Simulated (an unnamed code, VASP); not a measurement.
# BAs: VASP beside the unnamed code, part 2 of 2

One calculation is typed for both programs; each brings its own data sets. How far apart do they land? The structure shown comes from an earlier run, which isn't shown and may have moved the atoms alone.

VASP 6.6.1 and the unnamed code.

So far: Set-up; the unnamed code: elastic constants, LDA.

## 3. VASP: elastic constants, LDA

Level of this step: LDA; plane waves and PAW (B, As) (VASP).

The same cell, functional (in two slightly different forms) and mesh now go to VASP, with its own data sets.

Lines of VASP's logs that name or quote its potential files are left out.

The input, INCAR:

```
SYSTEM = BAs
PREC = Accurate
ENCUT = 500
EDIFF = 1E-08
NELM = 120
ISMEAR = 0
SIGMA = 0.01
LREAL = .FALSE.
ALGO = Normal
GGA = CA
NBANDS = 10
LORBIT = 11
LWAVE = .FALSE.
LCHARG = .FALSE.
ISIF = 3
IBRION = 6
NFREE = 2
POTIM = 0.015
NSW = 1
LASPH = .TRUE.
GGA_COMPAT = .FALSE.
EFERMI = MIDGAP
KPAR = 2
```

The input, POSCAR:

```
BAs
1.0
   -2.3660479605      0.0000000000      2.3660479605
    0.0000000000      2.3660479605      2.3660479605
   -2.3660479605      2.3660479605      0.0000000000
B As
1 1
Direct
    0.0000000000      0.0000000000      0.0000000000
    0.2500000000      0.2500000000      0.2500000000
```

The input, KPOINTS:

```
Automatic mesh
0
Gamma
12 12 12
0 0 0
```

Potentials, in the order of the species: B and As (LDA family, release 64).

The run is started by

```bash
$ mpirun -np 2 vasp_std
```

Output:

```text
[banner, memory and clock lines left out]
running    2 mpi-ranks, on    1 nodes
 distrk:  each k-point on    1 cores,    2 groups
 distr:  one band on    1 cores,    1 groups

 POSCAR found type information on POSCAR B As
 POSCAR found :  2 types and       2 ions
 LDA part: xc-table for (Slater(with rela. corr.)+CA(PZ))
 , standard interpolation
 POSCAR, INCAR and KPOINTS ok, starting setup
 FFT: planning ... GRIDC
 FFT: planning ... GRID_SOFT
 FFT: planning ... GRID
 WAVECAR not read
 entering main loop
       N       E                     dE             d eps       ncg     rms          rms(c)
DAV:   1     0.102933081553E+02    0.10293E+02   -0.38125E+03  1440   0.685E+02
DAV:   2    -0.131159112927E+02   -0.23409E+02   -0.22263E+02  1988   0.105E+02
DAV:   3    -0.137083982872E+02   -0.59249E+00   -0.59131E+00  1712   0.171E+01
DAV:   4    -0.137100562934E+02   -0.16580E-02   -0.16579E-02  1750   0.966E-01
DAV:   5    -0.137100588754E+02   -0.25820E-05   -0.25820E-05  1678   0.389E-02    0.523E+00
DAV:   6    -0.130267527990E+02    0.68331E+00   -0.18480E+00  1556   0.598E+00    0.247E+00
DAV:   7    -0.129395558906E+02    0.87197E-01   -0.21850E-01  1730   0.250E+00    0.903E-01
DAV:   8    -0.129259855595E+02    0.13570E-01   -0.25233E-02  1568   0.887E-01    0.104E-01
DAV:   9    -0.129260094082E+02   -0.23849E-04   -0.73466E-04  1660   0.182E-01    0.593E-02
DAV:  10    -0.129260155473E+02   -0.61391E-05   -0.84943E-05  1558   0.554E-02    0.142E-02
DAV:  11    -0.129260169750E+02   -0.14277E-05   -0.16676E-06  1758   0.944E-03    0.131E-02
DAV:  12    -0.129260168117E+02    0.16333E-06   -0.80057E-07  1600   0.398E-03    0.294E-03
DAV:  13    -0.129260168141E+02   -0.23595E-08   -0.30076E-08  1650   0.127E-03
   1 F= -.12926017E+02 E0= -.12926017E+02  d E =0.000000E+00
[... from here on, the cycles between the ionic steps are left out ...]
   2 F= -.12923034E+02 E0= -.12923034E+02  d E =0.000000E+00
   3 F= -.12918093E+02 E0= -.12918093E+02  d E =0.000000E+00
   8 F= -.12922682E+02 E0= -.12922682E+02  d E =0.000000E+00
   9 F= -.12922682E+02 E0= -.12922682E+02  d E =0.000000E+00
  10 F= -.12922682E+02 E0= -.12922682E+02  d E =0.000000E+00
  11 F= -.12922682E+02 E0= -.12922682E+02  d E =0.000000E+00
  12 F= -.12922682E+02 E0= -.12922682E+02  d E =0.000000E+00
  13 F= -.12922682E+02 E0= -.12922682E+02  d E =0.000000E+00
  14 F= -.12924076E+02 E0= -.12924076E+02  d E =0.000000E+00
  15 F= -.12924076E+02 E0= -.12924076E+02  d E =0.000000E+00
  16 F= -.12924075E+02 E0= -.12924075E+02  d E =0.000000E+00
 Finite differences progress:
  Degree of freedom:   8/  8
  Displacement:        1/  2
  Total:              15/ 16
 bond charge predicted
       N       E                     dE             d eps       ncg     rms          rms(c)
DAV:   1    -0.129237777885E+02    0.29737E-03   -0.26172E-01  5786   0.276E+00    0.155E-01
DAV:   2    -0.129241501924E+02   -0.37240E-03   -0.54718E-03  6452   0.531E-01    0.844E-02
DAV:   3    -0.129240762236E+02    0.73969E-04   -0.64573E-05  6844   0.508E-02    0.126E-02
DAV:   4    -0.129240751540E+02    0.10696E-05   -0.23064E-06  6750   0.985E-03    0.325E-03
DAV:   5    -0.129240751774E+02   -0.23435E-07   -0.72264E-08  6500   0.176E-03    0.384E-04
DAV:   6    -0.129240751780E+02   -0.58390E-09   -0.56565E-09  4396   0.467E-04
  17 F= -.12924075E+02 E0= -.12924075E+02  d E =0.000000E+00
 Finite differences progress:
  Degree of freedom:   8/  8
  Displacement:        2/  2
  Total:              16/ 16
```

Hardware: 2 MPI ranks of Intel Xeon Platinum 8375C at 2.90GHz (Ice Lake), shared host.

OUTCAR, selected parts (step 3):

```text
ion  position               nearest neighbor table
   1  0.000  0.000  0.000-   2 2.05   2 2.05   2 2.05   2 2.05
   2  0.250  0.250  0.250-   1 2.05   1 2.05   1 2.05   1 2.05

  LATTYP: Found a face centered cubic cell.
 ALAT       =     4.7320959210

 Subroutine GETGRP returns: Found 24 space group operations
 (whereof 24 operations were pure point group operations)

The static configuration has the point symmetry T_d .

 Found     72 irreducible k-points:

   k-points           NKPTS =     72   k-points in BZ     NKDIM =     72   number of bands    NBANDS=     10

   dimension x,y,z NGX =    24 NGY =   24 NGZ =   24
   dimension x,y,z NGXF=    48 NGYF=   48 NGZF=   48

   ENCUT  =  500.0 eV  36.75 Ry    6.06 a.u.   6.10  6.10  6.10*2*pi/ulx,y,z

   NELECT =       8.0000    total number of electrons

 k-points in reciprocal lattice and weights: Automatic mesh
   0.00000000  0.00000000  0.00000000       0.001
   0.08333333  0.00000000  0.00000000       0.005
   0.16666667  0.00000000  0.00000000       0.005
   0.25000000  0.00000000  0.00000000       0.005
   0.33333333  0.00000000  0.00000000       0.005
   0.41666667  0.00000000  0.00000000       0.005
   0.50000000  0.00000000  0.00000000       0.002
   0.08333333  0.08333333  0.00000000       0.003
   0.16666667  0.08333333  0.00000000       0.014
[...]
-0.33333333  0.50000000  0.16666667       0.007
  -0.25000000  0.50000000  0.25000000       0.003

 average (electrostatic) potential at core
       1 -31.5894       2 -51.6994

 E-fermi :   7.0842

 k-point     1 :       0.0000    0.0000    0.0000
  band No.  band energies     occupation
      1      -9.1563      2.00000
      2       6.3726      2.00000
      3       6.4814      2.00000
      4       6.5880      2.00000
      5       9.6837      0.00000
      6       9.7654      0.00000
      7       9.8502      0.00000
      8      11.5373      0.00000
      9      15.9805      0.00000
    ...

 k-point     2 :       0.0833    0.0000    0.0000
  band No.  band energies     occupation
      1      -9.0394      2.00000
      2       5.3823      2.00000
      3       6.2207      2.00000
      4       6.3503      2.00000
      5       9.9687      0.00000
      6       9.9896      0.00000
      7      10.1104      0.00000
      8      12.1111      0.00000
      9      16.4550      0.00000
    ...

 k-point     3 :       0.1667    0.0000    0.0000
  band No.  band energies     occupation
      1      -8.6923      2.00000
      2       3.4521      2.00000
      3       5.7403      2.00000
      4       5.8588      2.00000
      5       9.9008      0.00000
      6      10.6109      0.00000
      7      10.7272      0.00000
      8      13.3446      0.00000
      9      17.4370      0.00000
    ...

  Total        0.1606586      0.1643902      0.1643902      0.0000000     -0.1208179      0.0000000
  in kB        9.7165933      9.9422754      9.9422754      0.0000000     -7.3070378      0.0000000
  external PRESSURE =       9.8670480 kB  Pullay stress =       0.0000000 kB

  energy-cutoff  :      500.00
  volume of cell :       26.49
      direct lattice vectors                 reciprocal lattice vectors
    -2.366047960  0.000000000  2.366047960    -0.211322851 -0.211322851  0.211322851
     0.000000000  2.366047960  2.366047960     0.211322851  0.211322851  0.211322851
    -2.366047960  2.366047960  0.000000000    -0.211322851  0.211322851 -0.211322851

 POSITION                                       TOTAL-FORCE (eV/Angst)
 -----------------------------------------------------------------------------------
      0.00000      0.00000      0.00000        -0.258801      0.000000      0.000000
     -1.19802      1.18302      1.18302         0.258801      0.000000      0.000000
 -----------------------------------------------------------------------------------
    total drift:                                0.000057      0.000000      0.000000

  FREE ENERGIE OF THE ION-ELECTRON SYSTEM (eV)
  ---------------------------------------------------
  free  energy   TOTEN  =       -12.9240751780 eV

  energy  without entropy=      -12.9240751780  energy(sigma->0) =      -12.92407518

  SYMMETRIZED ELASTIC MODULI (kBar)
 Direction    XX          YY          ZZ          XY          YZ          ZX
 --------------------------------------------------------------------------------
 XX        2920.7510    796.1897    796.1897     -0.0000      0.0000      0.0000
 YY         796.1897   2920.7510    796.1897      0.0000      0.0000      0.0000
 ZZ         796.1897    796.1897   2920.7510      0.0000      0.0000      0.0000
 XY          -0.0000      0.0000      0.0000   1793.4007      0.0000      0.0000
 YZ           0.0000      0.0000      0.0000      0.0000   1793.4007      0.0000
 ZX           0.0000      0.0000      0.0000      0.0000      0.0000   1793.4007
 --------------------------------------------------------------------------------

 Eigenvectors and eigenvalues of the dynamical matrix
 ----------------------------------------------------

   1 f  =   21.125491 THz   132.735376 2PiTHz  704.670535 cm-1    87.367972 meV
             X         Y         Z           dx          dy          dz
      0.000000  0.000000  0.000000    -0.000000    0.000000    0.934820
     -1.183024  1.183024  1.183024    -0.000000    0.000000   -0.355122

   2 f  =   21.125491 THz   132.735376 2PiTHz  704.670535 cm-1    87.367972 meV
             X         Y         Z           dx          dy          dz
      0.000000  0.000000  0.000000    -0.000000   -0.934820    0.000000
     -1.183024  1.183024  1.183024    -0.000000    0.355122    0.000000

   3 f  =   21.125491 THz   132.735376 2PiTHz  704.670535 cm-1    87.367972 meV
             X         Y         Z           dx          dy          dz
      0.000000  0.000000  0.000000     0.934820    0.000000    0.000000
     -1.183024  1.183024  1.183024    -0.355122    0.000000    0.000000

   4 f/i=    0.000349 THz     0.002193 2PiTHz    0.011643 cm-1     0.001443 meV
             X         Y         Z           dx          dy          dz
      0.000000  0.000000  0.000000    -0.073335   -0.324388   -0.124525
     -1.183024  1.183024  1.183024    -0.193047   -0.853914   -0.327798

   5 f/i=    0.000349 THz     0.002193 2PiTHz    0.011643 cm-1     0.001443 meV
             X         Y         Z           dx          dy          dz
      0.000000  0.000000  0.000000    -0.046662    0.135309   -0.325001
     -1.183024  1.183024  1.183024    -0.122832    0.356187   -0.855530

   6 f/i=    0.000349 THz     0.002193 2PiTHz    0.011643 cm-1     0.001443 meV
             X         Y         Z           dx          dy          dz
      0.000000  0.000000  0.000000     0.344320   -0.050753   -0.070566
     -1.183024  1.183024  1.183024     0.906385   -0.133602   -0.185756

 ELASTIC MODULI CONTR FROM IONIC RELAXATION (kBar)
 Direction    XX          YY          ZZ          XY          YZ          ZX
 --------------------------------------------------------------------------------
 XX          -0.0000     -0.0000     -0.0000      0.0000      0.0000      0.0000
 YY          -0.0000     -0.0000     -0.0000      0.0000      0.0000     -0.0000
 ZZ          -0.0000     -0.0000     -0.0000     -0.0000      0.0000      0.0000
 XY           0.0000      0.0000     -0.0000   -227.5001      0.0000      0.0000
 YZ           0.0000      0.0000      0.0000      0.0000   -227.5001      0.0000
 ZX           0.0000     -0.0000      0.0000      0.0000      0.0000   -227.5001
 --------------------------------------------------------------------------------

 TOTAL ELASTIC MODULI (kBar)
 Direction    XX          YY          ZZ          XY          YZ          ZX
 --------------------------------------------------------------------------------
 XX        2920.7510    796.1897    796.1897     -0.0000      0.0000      0.0000
 YY         796.1897   2920.7510    796.1897      0.0000      0.0000     -0.0000
 ZZ         796.1897    796.1897   2920.7510     -0.0000      0.0000      0.0000
 XY          -0.0000      0.0000     -0.0000   1565.9005      0.0000      0.0000
 YZ           0.0000      0.0000      0.0000      0.0000   1565.9005      0.0000
 ZX           0.0000     -0.0000      0.0000      0.0000      0.0000   1565.9005
 --------------------------------------------------------------------------------

 total charge
# of ion       s       p       d       tot
------------------------------------------
    1        0.656   1.211   0.000   1.867
    2        1.178   1.697   0.092   2.968
--------------------------------------------------
tot          1.834   2.909   0.092   4.835

[... 3 further parts left out ...]
```

CONTCAR:

```
BAs
   1.00000000000000
    -2.3660479605000000    0.0000000000000000    2.3660479605000000
     0.0000000000000000    2.3660479605000000    2.3660479605000000
    -2.3660479605000000    2.3660479605000000    0.0000000000000000
  B               As
     1     1
Direct
     0.0000000000000000    0.0000000000000000    0.0000000000000000
     0.2531698427610973    0.2468301572389027    0.2531698427610972
```

Levels, forces or a CONTCAR printed for this step are those of its last displaced cell, not of the structure at rest.

## 4. Comparison

Known differences besides the potentials themselves: the two LDA forms differ slightly; fixed occupations in the unnamed code, narrow Gaussian smearing in VASP; the data sets hold 18 valence electrons in the unnamed code (on norm-conserving files, of PseudoDojo where its log says so) and 8 in VASP; the cutoff is 1278.93 eV in the unnamed code and 500 eV in VASP; VASP's log shows a relativistic correction to its local exchange, the unnamed code's none; VASP takes each elastic constant from one size of strain, the unnamed code from those that its log lists. Total energies have different zeros and are not compared.

Compared:

```csv
quantity,unnamed code,VASP,difference
C11 (GPa),289.5,292.1,-0.87 %
C22 (GPa),289.5,292.1,-0.87 %
C33 (GPa),289.5,292.1,-0.87 %
C12 (GPa),75.3,79.6,-5.40 %
C13 (GPa),75.3,79.6,-5.40 %
C23 (GPa),75.3,79.6,-5.40 %
C44 (GPa),156.1,156.6,-0.31 %
C55 (GPa),156.1,156.6,-0.31 %
C66 (GPa),156.1,156.6,-0.31 %
```

## 5. Outcome

```
difference in C12 (elastic constants, LDA) : -5.4 %
```

What this shows: The difference in C12 is -5.4 % (elastic constants, LDA), beyond the 5 % picked in this series as the mark of a large difference. The data sets hold unlike numbers of valence electrons (18 in the unnamed code and 8 in VASP), so part of the differences may come from the potentials. How closely two codes agree says nothing of how well the functional describes the real material.

[Lines on the potential files, build, host, timing and source positions are cut from VASP's logs without a mark.]

[Logs are printed without paths, hosts, clocks, repeated set-up lines and the standing remarks that a program may print on its own settings, such as how far it seeks lower states.]

[Hosts, paths, dates, database ids (printed as entryN), source tags and the programs' standing remarks are cut or masked in the printed files.]

[VASP runs that did not converge can be left out without a line of their own.]
